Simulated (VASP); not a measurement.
# A VASP 6.6.1 single-point calculation on ScF3

INCAR

```
NSW = 0
GGA = PE
LREAL = .FALSE.
LCHARG = .FALSE.
LWAVE = .FALSE.
NBANDS = 56
ENCUT = 520
NELM = 120
LASPH = .TRUE.
IBRION = -1
PREC = Accurate
ISIF = 2
SIGMA = 0.02
ISMEAR = -1
EDIFF = 1E-7
```

KPOINTS

```
KPOINTS created by Atomic Simulation Environment
0
Gamma
8 8 8
0 0 0
```

POSCAR

```
Sc F
 1.0000000000000000
     4.0297560032966935   -0.0000000000000000   -0.0000000000000000
    -0.0000000000000000    4.0297560032966935   -0.0000000000000000
    -0.0000000000000000   -0.0000000000000000    4.0297560032966935
 Sc  F
   1   3
Cartesian
 -0.0000000000000000 -0.0000000000000000 -0.0000000000000000
  2.0148780016483467 -0.0000000000000000 -0.0000000000000000
 -0.0000000000000000  2.0148780016483467 -0.0000000000000000
 -0.0000000000000000 -0.0000000000000000  2.0148780016483467
```

The recommended PBE PAW datasets give the neutral cell 32 valence electrons.

Command

```
mpirun -np 1 vasp_std
```

OSZICAR

```
N       E                     dE             d eps       ncg     rms          rms(c)
DAV:   1     0.323734309208E+03    0.32373E+03   -0.12245E+04  4000   0.581E+02
DAV:   2    -0.862447167528E+01   -0.33236E+03   -0.30342E+03  4000   0.221E+02
DAV:   3    -0.318703686605E+02   -0.23246E+02   -0.22852E+02  4528   0.610E+01
DAV:   4    -0.322300144712E+02   -0.35965E+00   -0.35934E+00  4744   0.795E+00
DAV:   5    -0.322382212513E+02   -0.82068E-02   -0.82064E-02  4448   0.112E+00    0.161E+01
DAV:   6    -0.276460999512E+02    0.45921E+01   -0.34460E+00  5912   0.202E+01    0.720E+00
DAV:   7    -0.275556130460E+02    0.90487E-01   -0.43249E-01  5568   0.284E+00    0.394E+00
DAV:   8    -0.275281849691E+02    0.27428E-01   -0.84847E-02  5704   0.217E+00    0.412E-01
DAV:   9    -0.275289568281E+02   -0.77186E-03   -0.16178E-02  4592   0.697E-01    0.423E-01
DAV:  10    -0.275281488431E+02    0.80799E-03   -0.15149E-03  4896   0.254E-01    0.663E-02
DAV:  11    -0.275282420070E+02   -0.93164E-04   -0.27400E-04  4536   0.145E-01    0.675E-02
DAV:  12    -0.275281852789E+02    0.56728E-04   -0.30713E-05  4952   0.867E-02    0.950E-03
DAV:  13    -0.275281852938E+02   -0.14911E-07   -0.48520E-06  4800   0.151E-02    0.593E-03
DAV:  14    -0.275281856820E+02   -0.38818E-06   -0.93362E-07  4488   0.480E-03    0.139E-03
DAV:  15    -0.275281855378E+02    0.14414E-06   -0.30032E-08  4256   0.186E-03    0.188E-04
DAV:  16    -0.275281855155E+02    0.22300E-07   -0.11175E-08  3536   0.711E-04
   1 F= -.27528186E+02 E0= -.27528186E+02  d E =-.623313E-14
```

From OUTCAR

```
k-points           NKPTS =     35   k-points in BZ     NKDIM =     35   number of bands    NBANDS=     56

   NELECT =      32.0000    total number of electrons

   dimension x,y,z NGX =    30 NGY =   30 NGZ =   30
   dimension x,y,z NGXF=    60 NGYF=   60 NGZF=   60

  energy-cutoff  :      520.00
  volume of cell :       65.44
      direct lattice vectors                 reciprocal lattice vectors
     4.029756003  0.000000000  0.000000000     0.248153982  0.000000000  0.000000000
     0.000000000  4.029756003  0.000000000     0.000000000  0.248153982  0.000000000
     0.000000000  0.000000000  4.029756003     0.000000000  0.000000000  0.248153982

 k-points in reciprocal lattice and weights: KPOINTS created by Atomic Simulation Env
   0.00000000  0.00000000  0.00000000       0.002
   0.12500000  0.00000000  0.00000000       0.012
   0.25000000  0.00000000  0.00000000       0.012
   0.37500000  0.00000000  0.00000000       0.012
   0.50000000  0.00000000  0.00000000       0.006
   0.12500000  0.12500000  0.00000000       0.023
   0.25000000  0.12500000  0.00000000       0.047
   0.37500000  0.12500000  0.00000000       0.047
   ...

 E-fermi :  -2.9574

 k-point     1 :       0.0000    0.0000    0.0000
  band No.  band energies     occupation
      1     -49.5903      2.00000
      2     -28.2465      2.00000
      3     -28.2465      2.00000
      4     -28.2465      2.00000
      5     -23.5963      2.00000
      6     -23.3324      2.00000
      7     -23.3324      2.00000
      8      -5.2673      2.00000
      9      -5.2673      2.00000
     10      -5.2673      2.00000
     11      -4.1170      2.00000
     12      -4.1170      2.00000
     13      -4.1170      2.00000
     14      -4.0725      2.00000
     15      -4.0725      2.00000
     16      -4.0725      2.00000
     17       2.6953      0.00000
     18       2.6953      0.00000
     19       2.6953      0.00000
     20       4.2793      0.00000
     21       4.2793      0.00000
     22       4.3066      0.00000
     23      12.6012      0.00000
     24      12.6012      0.00000
     25      13.4510      0.00000
     26      13.4510      0.00000
     27      13.4510      0.00000
     28      13.8436      0.00000
     29      18.2679      0.00000
     30      18.2679      0.00000
     31      18.2679      0.00000
     32      22.2274      0.00000
     33      22.2274      0.00000
     34      22.2274      0.00000
     35      22.6250      0.00000
     36      22.6250      0.00000
     37      22.6250      0.00000
     38      22.7243      0.00000
     39      24.2780      0.00000
     40      25.4928      0.00000
     41      25.4928      0.00000
     42      25.4928      0.00000
     43      31.4403      0.00000
     44      31.4403      0.00000
     45      32.9208      0.00000
     46      32.9208      0.00000
     47      32.9208      0.00000
     48      34.2896      0.00000
     49      34.2896      0.00000
     50      37.7581      0.00000
     51      37.7581      0.00000
     52      37.7581      0.00000
     53      37.7920      0.00000
     54      38.5695      0.00000
     55      38.9634      0.00000
     56      38.9634      0.00000

 ...

  Total        1.1638496      1.1638496      1.1638496     -0.0000000      0.0000000      0.0000000
  in kB       28.4951662     28.4951662     28.4951662     -0.0000000      0.0000000      0.0000000
  external PRESSURE =      28.4951662 kB  Pullay stress =       0.0000000 kB

 POSITION                                       TOTAL-FORCE (eV/Angst)
 -----------------------------------------------------------------------------------
      0.00000      0.00000      0.00000         0.000000      0.000000      0.000000
      2.01488      0.00000      0.00000         0.000000      0.000000      0.000000
      0.00000      2.01488      0.00000         0.000000      0.000000      0.000000
      0.00000      0.00000      2.01488         0.000000      0.000000      0.000000
 -----------------------------------------------------------------------------------
    total drift:                                0.000000      0.000000      0.000000

  FREE ENERGIE OF THE ION-ELECTRON SYSTEM (eV)
  ---------------------------------------------------
  free  energy   TOTEN  =       -27.5281855155 eV

  energy  without entropy=      -27.5281855155  energy(sigma->0) =      -27.52818552
```

It converged. Results: gap between bands v and c on the k mesh 6.25 eV; least direct gap on the k mesh 6.77 eV; pressure 2.8 GPa. Band v is the last that the valence electrons fill when counted band by band, and c is the next.

On sound settings PBE gives a gap of 6.25 eV on its mesh and a pressure of 2.9 GPa for the intended cell.

The run took about 1.8 min on one core of a shared host (Intel Xeon Platinum 8488C) and held 0.23 GiB at most.
